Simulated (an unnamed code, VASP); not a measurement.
**Li4NF in two plane-wave programs**

One calculation is typed for both programs; each brings its own data sets. How far apart do they land? The cell is taken from a series of runs on this material, whose earlier steps may have relaxed, scaled, displaced or heated it; both programs get it as it stands.

Calculated with the unnamed code; plane waves, with VASP 6.6.1 beside it; PBE.

The structure was built from a prototype and need not be the compound's stable phase.

**1. The starting structure**

The structure is trigonal, space group R-3m (No. 166). Conventional cell: a = 3.468 Å, b = 3.468 Å, c = 17.650 Å, α = 90.00°, β = 90.00°, γ = 120.00°. F has 6 Li at 2.25 Å nearest. Nearest to N lie 8 Li at 1.91 to 2.03 Å. Nearest to Li lie 3 N at 2.03 Å and 3 Li at 2.10 Å. Li has 1 N at 1.91 Å and 3 F at 2.25 Å nearest. As first built, before any earlier steps moved the atoms or strained the cell (in the runner's words): all Cl replaced by F in the R-3m structure of Li4NCl. Farther neighbours and most contacts between anions are not listed.

As a file:

```xyz
6
Lattice="1.7338 1.0010 5.8834 -1.7338 1.0010 5.8834 0.0000 -2.0020 5.8834" Properties=species:S:1:pos:R:3 pbc="T T T"
F     0.0000    0.0000    8.8251
N     0.0000    0.0000    0.0000
Li    0.0000    0.0000    6.2048
Li    0.0000    0.0000   11.4454
Li    0.0000    0.0000    1.9144
Li    0.0000    0.0000   15.7357
```

**2. VASP: single point, PBE**

A single point takes one fixed geometry, so differences don't come from the geometry; what else differs is listed under the comparison.

Lines of VASP's logs that name or quote its potential files are left out.

File INCAR:

```
PREC     = Accurate       # precision mode
ENCUT    = 520            # plane-wave cutoff, eV
EDIFF    = 1E-6           # SCF threshold, eV
ISMEAR   = -1             # smearing method
SIGMA    = 0.05           # smearing width, eV
LREAL    = False          # projectors in reciprocal space
LASPH    = True           # aspherical terms in the spheres
NELM     = 60             # most SCF steps
ALGO     = Normal         # electronic algorithm
ISIF     = 2              # what is computed and relaxed
LWAVE    = False          # write WAVECAR
LCHARG   = True           # write CHGCAR
GGA      = PE             # functional
LELF     = True           # ELF
LVHAR    = True         
NBANDS   = 21             # bands
```

File POSCAR:

```
Li4NF
1.0
    1.7337840622      1.0010006950      5.8833852840
   -1.7337840622      1.0010006950      5.8833852840
    0.0000000000     -2.0020013900      5.8833852840
F N Li
1 1 4
Direct
    0.5000000000      0.5000000000      0.5000000000
    0.0000000000      0.0000000000      0.0000000000
    0.3515434435      0.3515434435      0.3515434435
    0.6484565565      0.6484565565      0.6484565565
    0.1084656008      0.1084656008      0.1084656008
    0.8915343992      0.8915343992      0.8915343992
```

File KPOINTS:

```
Automatic mesh
0
Gamma
  8 8 8
```

The projector-augmented-wave data sets are F, N and Li_sv (PBE family, release 64).

Launch:

```
mpirun -np 1 vasp_std > vasp.out
```

Numbers of over 12 decimals in the logs are rounded to 6 here.

Log:

```text
[banner, memory and clock lines left out]
POSCAR found type information on POSCAR F N Li
 POSCAR found :  3 types and       6 ions
 LDA part: xc-table for (Slater+PW92), standard interpolation
 POSCAR, INCAR and KPOINTS ok, starting setup
 FFT: planning ... GRIDC
 FFT: planning ... GRID_SOFT
 FFT: planning ... GRID
 WAVECAR not read
 entering main loop
N       E                     dE             d eps       ncg     rms          rms(c)
DAV:   1     0.150221352862E+03    0.15022E+03   -0.11329E+04  2730   0.125E+03
DAV:   2    -0.105875478143E+02   -0.16081E+03   -0.15360E+03  3195   0.310E+02
DAV:   3    -0.296913579394E+02   -0.19104E+02   -0.18952E+02  5085   0.757E+01
DAV:   4    -0.305578663217E+02   -0.86651E+00   -0.86430E+00  3883   0.181E+01
DAV:   5    -0.305836536576E+02   -0.25787E-01   -0.25785E-01  4224   0.268E+00    0.109E+01
DAV:   6    -0.252391981001E+02    0.53445E+01   -0.14066E+01  3264   0.220E+01    0.392E+00
DAV:   7    -0.250483778306E+02    0.19082E+00   -0.13660E+00  3614   0.615E+00    0.297E+00
DAV:   8    -0.247848776405E+02    0.26350E+00   -0.10397E+00  3500   0.809E+00    0.182E+00
DAV:   9    -0.247472261675E+02    0.37651E-01   -0.25651E-01  3866   0.232E+00    0.102E+00
DAV:  10    -0.247463572672E+02    0.86890E-03   -0.15791E-02  3380   0.695E-01    0.454E-01
DAV:  11    -0.247471483499E+02   -0.79108E-03   -0.34347E-03  3376   0.420E-01    0.915E-02
DAV:  12    -0.247470718162E+02    0.76534E-04   -0.53985E-04  4354   0.102E-01    0.456E-02
DAV:  13    -0.247470973730E+02   -0.25557E-04   -0.78565E-05  3670   0.526E-02    0.145E-02
DAV:  14    -0.247470966718E+02    0.70118E-06   -0.17138E-05  4040   0.188E-02    0.482E-03
DAV:  15    -0.247470966589E+02    0.12904E-07   -0.36742E-07  2497   0.440E-03
   1 F= -.24747097E+02 E0= -.24747094E+02  d E =-.562221E-05
```

Hardware: 1 MPI rank of an x86-64 processor (model not recorded), shared host.

From OUTCAR (step 2):

```text
 ion  position               nearest neighbor table
   1  0.500  0.500  0.500-   5 2.25   6 2.25   5 2.25   5 2.25   6 2.25   6 2.25
   2  0.000  0.000  0.000-   5 1.91   6 1.91   4 2.03   3 2.03   4 2.03   4 2.03   3 2.03   3 2.03

   3  0.352  0.352  0.352-   2 2.03   2 2.03   2 2.03   4 2.10   4 2.10   4 2.10   5 2.56   5 2.56
                             5 2.56
   4  0.648  0.648  0.648-   2 2.03   2 2.03   2 2.03   3 2.10   3 2.10   3 2.10   6 2.56   6 2.56
                             6 2.56
   5  0.108  0.108  0.108-   2 1.91   1 2.25   1 2.25   1 2.25   3 2.56   3 2.56   3 2.56
   6  0.892  0.892  0.892-   2 1.91   1 2.25   1 2.25   1 2.25   4 2.56   4 2.56   4 2.56

----------------------------------------------------------------------------------------

  volume of cell :      61.2644

  direct lattice vectors                    reciprocal lattice vectors
     1.733784062  1.001000695  5.883385284     0.288386548  0.166500051  0.056656724
    -1.733784062  1.001000695  5.883385284    -0.288386548  0.166500051  0.056656724
     0.000000000 -2.002001390  5.883385284     0.000000000 -0.333000102  0.056656724

 Following reciprocal coordinates:
            Coordinates               Weight
  0.000000  0.000000  0.000000      1.000000
  0.125000 -0.000000 -0.000000      6.000000
  0.250000 -0.000000 -0.000000      6.000000
  0.375000 -0.000000  0.000000      6.000000
  0.500000 -0.000000 -0.000000      3.000000
  0.125000  0.125000 -0.000000      6.000000
  0.250000  0.125000 -0.000000     12.000000
  0.375000  0.125000 -0.000000     12.000000
  0.500000  0.125000 -0.000000     12.000000
 -0.375000  0.125000 -0.000000     12.000000
 -0.250000  0.125000  0.000000     12.000000
[...]
12       1.6244      2.00000
     13       5.5091      0.00000
     14       6.9166      0.00000
     15       8.4588      0.00000
     16       9.6613      0.00000
     17      10.7688      0.00000
     18      11.3838      0.00000
     19      12.4615      0.00000
     20      14.6052      0.00000
     21      14.7181      0.00000

 k-point    16 :      -0.3750    0.2500    0.0000
  band No.  band energies     occupation
      1     -43.5349      2.00000
      2     -43.5320      2.00000
      3     -41.5579      2.00000
      4     -41.5104      2.00000
      5     -22.1446      2.00000
      6      -8.9991      2.00000
      7      -4.3328      2.00000
      8      -4.0945      2.00000
      9      -3.7525      2.00000
     10       0.6221      2.00000
     11       0.9779      2.00000
     12       1.7101      2.00000
     13       6.0093      0.00000
     14       6.8964      0.00000
     15       7.6537      0.00000
     16       9.3825      0.00000
     17      11.1799      0.00000
     18      11.6262      0.00000
     19      12.1702      0.00000
     20      14.4648      0.00000
     21      15.1629      0.00000

 k-point    17 :      -0.2500    0.2500    0.0000
  band No.  band energies     occupation
      1     -43.5374      2.00000
      2     -43.5303      2.00000
      3     -41.5919      2.00000
      4     -41.4770      2.00000
      5     -22.1511      2.00000
      6      -9.0122      2.00000
      7      -4.3187      2.00000
      8      -3.9920      2.00000
      9      -3.7657      2.00000
     10       0.6869      2.00000
     11       1.0458      2.00000
     12       1.6590      2.00000
     13       6.2162      0.00000
     14       6.3962      0.00000
     15       7.9110      0.00000
     16       9.9424      0.00000
     17      11.2592      0.00000
     18      11.7422      0.00000
     19      11.7854      0.00000
     20      14.3668      0.00000
     21      14.6930      0.00000

 k-point    18 :       0.3750    0.3750    0.0000
  band No.  band energies     occupation
      1     -43.5394      2.00000
      2     -43.5295      2.00000
      3     -41.6196      2.00000
      4     -41.4503      2.00000
      5     -22.1602      2.00000
      6      -9.0324      2.00000
      7      -4.3692      2.00000
      8      -3.7916      2.00000
      9      -3.7564      2.00000
     10       0.6698      2.00000
     11       1.4669      2.00000
     12       1.6421      2.00000
     13       4.8808      0.00000
     14       6.6260      0.00000
     15       9.3762      0.00000
     16      10.7219      0.00000
     17      10.9152      0.00000
     18      11.4663      0.00000
     19      12.2688      0.00000
     20      12.5365      0.00000
     21      14.4404      0.00000

 [... further k-points ...]

------------------------ aborting loop because EDIFF is reached ----------------------------------------

  FORCE on cell =-STRESS in cart. coord.  units (eV):
  Direction    XX          YY          ZZ          XY          YZ          ZX
  --------------------------------------------------------------------------------------
  augment    86.40883    86.40883    86.66547     0.00000     0.00000     0.00000
  -------------------------------------------------------------------------------------
  Total       -0.0089090     -0.0089090     -0.0086376      0.0000000     -0.0000000      0.0000000
  in kB       -0.2329866     -0.2329866     -0.2258894      0.0000000     -0.0000000      0.0000000
  external PRESSURE =      -0.2306209 kB  Pullay stress =       0.0000000 kB

 VOLUME and BASIS-vectors are now :
 -----------------------------------------------------------------------------
  energy-cutoff  :      520.00
  volume of cell :       61.26
      direct lattice vectors                 reciprocal lattice vectors
     1.733784062  1.001000695  5.883385284     0.288386548  0.166500051  0.056656724
    -1.733784062  1.001000695  5.883385284    -0.288386548  0.166500051  0.056656724
     0.000000000 -2.002001390  5.883385284     0.000000000 -0.333000102  0.056656724

 POSITION                                       TOTAL-FORCE (eV/Angst)
 -----------------------------------------------------------------------------------
      0.00000      0.00000      8.82508         0.000000      0.000000      0.000000
      0.00000      0.00000      0.00000        -0.000000      0.000000      0.000000
      0.00000      0.00000      6.20480         0.000000      0.000000      0.015818
      0.00000      0.00000     11.44536         0.000000     -0.000000     -0.015818
      0.00000      0.00000      1.91443         0.000000      0.000000      0.031000
      0.00000      0.00000     15.73572         0.000000      0.000000     -0.031000
 -----------------------------------------------------------------------------------
    total drift:                               -0.000000      0.000000     -0.000000

  FREE ENERGIE OF THE ION-ELECTRON SYSTEM (eV)
  ---------------------------------------------------
  free  energy   TOTEN  =       -24.7470966589 eV

  energy  without entropy=      -24.7470910367  energy(sigma->0) =      -24.74709385

[... 6 further parts left out ...]
```

The run ends at a pressure of -0.02 GPa, with forces up to 0.031 eV/Å.

**3. The unnamed code: single point, PBE**

The unnamed code runs on its default PAW (the set named soft_2) files.

The same cell, functional, mesh and smearing now go to the unnamed code, which takes its cutoff from its data sets.

File input.yaml:

```yaml
crystal:
  lattice:
    - [1.7337840622, 1.001000695, 5.883385284]
    - [-1.7337840622, 1.001000695, 5.883385284]
    - [0.0, -2.00200139, 5.883385284]
  atoms:
    - { symbol: F, position: [0.5, 0.5, 0.5] }
    - { symbol: "N", position: [0.0, 0.0, 0.0] }
    - { symbol: Li, position: [0.3515434435, 0.3515434435, 0.3515434435] }
    - { symbol: Li, position: [0.6484565565, 0.6484565565, 0.6484565565] }
    - { symbol: Li, position: [0.1084656008, 0.1084656008, 0.1084656008] }
    - { symbol: Li, position: [0.8915343992, 0.8915343992, 0.8915343992] }
kpoints:
  mp_grid: { grid: [8, 8, 8] }
  band_path:
    path:
      - [[0.0, 0.0, 0.0], [0.5, 0.0, 0.0], [0.5, 0.18596514, -0.18596514]]
      - [[0.81403486, 0.5, 0.18596514], [0.5, 0.5, 0.5], [0.0, 0.0, 0.0], [0.34298257, 0.0, -0.34298257]]
      - [[0.65701743, 0.34298257, 0.0], [0.5, 0.5, 0.0], [0.65701743, 0.65701743, 0.18596514], [0.5, 0.5, 0.5]]
      - [[0.5, 0.0, 0.0], [0.81403486, 0.34298257, 0.34298257]]
    npoints: 7
scf:
  occupations: { method: fermi_dirac, width: 0.05 }
  n_extra_bands: 10
hamiltonian:
  xc: pbe
  pseudopotentials: { kind: paw }
output:
  forces: true
  stress: true
  populations: true
  write_bands: true
```

Launch:

```
dft run input.yaml --threads 2 --pin off --max-ram 5120MiB --backend cpu --events-out ev --progress --plain --runs-dir out
```

Log:

```text
basis.fft_grid_basis auto: the FFT boxes are laid along the combinations [[1, 0, -1], [0, 1, -1], [0, 0, 1]] of the cell's own vectors, 3.468, 3.468 and 6.215 Å long. The dense box has 24×24×45 points. Along the cell's own vectors, as sized, it would have 45×45×45, 3.52 times as many. Of the 12 symmetry operations that the crystal satisfies within crystal.symmetry.tolerance (time reversal apart; of a slab, those that [...]
scf.n_extra_bands = 10 over 12 filled bands (N_el = 24.0): the run solves 22 bands
Engine: dft, aarch64-unknown-linux-gnu
Pseudopotentials: kind: paw
Pseudopotential: F, paw, valence charge 7, recommended cutoff 420 eV (normal), F.paw
Pseudopotential: N, paw, valence charge 5, recommended cutoff 420 eV (normal), N.paw
Pseudopotential: Li, paw, valence charge 3, recommended cutoff 420 eV (normal), Li.paw
Functional definition: PBE
  parameter kappa = 0.804
  parameter beta = 0.066725
  exchange = pbe_x(kappa = kappa, mu = beta*pi^2/3)
  correlation = pbe_c(beta = beta)
Crystal: 6 atoms, lattice volume = 61.264 Å³
Basis set: ecut = 420 eV, 1219 PW (Γ), FFT grids on a1−a3, a2−a3, a3, exchange–correlation on 48×48×90 points (8 copies of the dense FFT grid, shifted against one another)
Bands: 22, of which v1, the nominal top of the filled ones, is band 12 counted from 1 (11 counted from 0)
Symmetry: 12 space group operations
Space group: R-3m (ITA 166), of the structure as read, at distance tolerance 3.9e-5 Å
k-points: 65 of 512
Non-local potential: F, projectors of the file, l = 0: 2, l = 1: 2, l = 2: 1
Non-local potential: N, projectors of the file, l = 0: 2, l = 1: 2, l = 2: 1
Non-local potential: Li, projectors of the file, l = 0: 3, l = 1: 2, l = 2: 1
PAW form: soft (Blöchl's): semilocal exchange-correlation on the pseudo side does not see the compensation charge
PAW one-centre angular grid: F, 110 points (default); XC on 64 Gauss nodes
PAW one-centre angular grid: N, 110 points (default); XC on 64 Gauss nodes
PAW one-centre angular grid: Li, 110 points (default); XC on 64 Gauss nodes
Initial density: superposition of atomic densities (neutral atoms: chi_scale 0, normalization atom), corrected by the library's trained network
Initial wavefunctions: pseudopotential atomic-orbital guess
Functional: x = pbe(κ = 0.804, μ = 0.219515), c = pbe(β = 0.066725)
SCF iter   1: F=—  HF=-2015.237607 eV  |F-HF|=—  |Δ(HF+E_count)|=         —  Δρ=1.63e-3  dr2=2.84e-3  ethr=1.77e-3  ⟨swp⟩=5.1  Hψ=5743  notcnv=0  defer=61
preconditioner: auto → none  [insulator: Δε(μ)=0.830 eV  Ē_g=13.387 eV  σ=0.050 eV  W_gap=1.00  n_scr=16 (ndim 8)  ℏωp=17.8 eV  f_vac=0.000  D(μ)=0.00/eV (n_scr^D=0)  ε∞_Penn≈2.8]
SCF iter   2: F=—  HF=-2015.237471 eV  |F-HF|=—  |Δ(HF+E_count)|=   1.36e-4  Δρ=8.96e-4  dr2=7.19e-4  ethr=1.18e-5  ⟨swp⟩=1.7  Hψ=2188  notcnv=0  defer=164
SCF iter   3: F=—  HF=-2015.237561 eV  |F-HF|=—  |Δ(HF+E_count)|=   8.98e-5  Δρ=2.21e-4  dr2=1.93e-5  ethr=2.99e-6  ⟨swp⟩=2.6  Hψ=1740  notcnv=0  defer=164
SCF iter   4: F=—  HF=-2015.237550 eV  |F-HF|=—  |Δ(HF+E_count)|=   1.10e-5  Δρ=4.06e-5  dr2=6.17e-7  ethr=8.04e-8  ⟨swp⟩=2.0  Hψ=1603  notcnv=0  defer=164
iter 5 did not close the SCF: its close was put off for the readings that it lacked (scf_convergence_deferred on its scf_iter line)
SCF iter   5: F=-2015.237550 eV  HF=-2015.237550 eV  |F-HF|=3.08e-8  |Δ(HF+E_count)|=   3.35e-7  Δρ=7.19e-6  dr2=3.81e-8  ethr=2.57e-9  ⟨swp⟩=2.6  Hψ=1894  notcnv=0  defer=164
SCF iter   6: F=-2015.237550 eV  HF=-2015.237550 eV  |F-HF|=4.87e-10  |Δ(HF+E_count)|=   7.89e-9  Δρ=1.20e-6  dr2=9.04e-10  ethr=1.59e-10  ⟨swp⟩=6.0  Hψ=5113  notcnv=0
SCF 1 converged in 6 iterations: F = -2015.237550 eV  dr2 = 9.04e-10
  greatest PAW one-centre occupation: 1.000 electrons in one spin orbital (limit 2), on the Li atom at site 3 (counted from 0), in its partial waves of l = 0
NSCF: frozen V_eff on 67 k-points
SCF converged after 6 iterations
Free energy (F): -2015.237550 eV
Harris-Foulkes:  -2015.237550 eV  (|F-HF|=4.87e-10)
Internal energy: -2015.237544 eV  (E = F + TS)
E sigma→0 (E₀):  -2015.237547 eV
Entropy (-TS):   -0.000006 eV (-0.001 meV/atom)
Fermi energy:    4.308246 eV
--- Per-component energies (eV) ---
  E_band       = -387.566429
  E_kinetic    = 427.804290
  E_local      = -1342.205028  (includes V_loc(G=0)·N_el)
  E_nonlocal   = -13.664109
  E_hartree    = 456.526243
  E_xc         = -185.553971
  E_vxc        = -237.505714  (∫ρ·V_xc dr)
  E_paw        = -411.326776  (= ΣΔE_a)
  E_vpaw       = -135.051092  (= ΣTr[D̂ρ^β])
  E_aug_tail   = 0.002295  (compensation charges beyond the density's cutoff)
  E_ewald      = -946.820488
  E_smearing   = -0.000006  (= −TS)
  E_closure    = -0.000000  (closes the sum)
  Σ components = -2015.237550   (vs F -2015.237550, Δ=0.00e0)
--- Forces (eV/Å), atoms counted from 1 ---
  atom   1  F     -0.00000000    -0.00000000     0.00000000
  atom   2  N      0.00000000     0.00000000     0.00000000
  atom   3  Li     0.00000000    -0.00000000     0.00028398
  atom   4  Li     0.00000000     0.00000000    -0.00028398
  atom   5  Li     0.00000000     0.00000000    -0.00068422
  atom   6  Li     0.00000000    -0.00000000     0.00068422
  max |Σ_I F_I| component: 4.34e-19 eV/Å
--- Stress (GPa, compression-positive) ---
        0.005363       0.000000       0.000000
        0.000000       0.005363      -0.000000
       -0.000000      -0.000000      -0.014093
  P = ⅓ Tr σ = -0.0011 GPa (-0.011 kbar)
--- Band table (eV; the first three rows and the last of 65) ---
  k-point 0: bands = [... 8 lower, -2.2758, 1.8199, 3.8572, 3.8572, 4.6332, 9.5030, 9.9512, 12.3246, ... 6 higher]
  k-point 1: bands = [... 8 lower, -2.3116, 1.9108, 3.3575, 3.6656, 5.1221, 9.0884, 10.2746, 12.5164, ... 6 higher]
  k-point 2: bands = [... 8 lower, -2.3968, 2.1392, 2.6273, 3.2574, 5.9810, 8.3149, 10.9211, 12.0396, ... 6 higher]
  k-point 64: bands = [... 8 lower, -2.2753, 1.3485, 3.8422, 3.8422, 5.5243, 7.6046, 11.4880, 12.4207, ... 6 higher]
--- Löwdin populations: 6 sites ---
  site symbol       q [e]
     0      F      7.6985
     1      N      6.6733
     2     Li      2.3616
     3     Li      2.3616
     4     Li      2.2833
     5     Li      2.2833
  spilling = 0.014098 (of n_electrons = 24.000000)
```

The job ended after 2.5 s (2 threads of Arm Neoverse V2, shared host).

**4. Side by side**

Known differences besides the potentials themselves: the cutoff is 420 eV in the unnamed code and 520 eV in VASP. Total energies have different zeros and are not compared.

Both answers:

| quantity | unnamed code | VASP | difference |
| --- | --- | --- | --- |
| pressure (GPa) | 0.00 | -0.02 | +0.02 |
| gap on the k mesh (eV) | 0.776 | 0.791 | -0.015 |

The largest component of a force difference here is 32 meV/Å. A gap on the mesh is an upper bound, since the band edges may lie between its points.

**5. Results**

* difference in gap on the k mesh (single point, PBE): -0.015 eV
* r.m.s. force difference (single point, PBE): 12 meV/Å

The r.m.s. force difference is 12 meV/Å (single point, PBE), at about the 12 meV/Å picked in this series as the mark of a large difference. How closely two codes agree says nothing of how well the functional describes the real material.

[Lines on the potential files, build, host, timing and source positions are cut from VASP's logs without a mark.]

[Logs are printed without paths, hosts, clocks, repeated set-up lines and the standing remarks that a program may print on its own settings, such as how far it seeks lower states.]

[Hosts, paths, dates, database ids (printed as entryN), source tags and the programs' standing remarks are cut or masked in the printed files.]

[VASP runs that did not converge can be left out without a line of their own.]
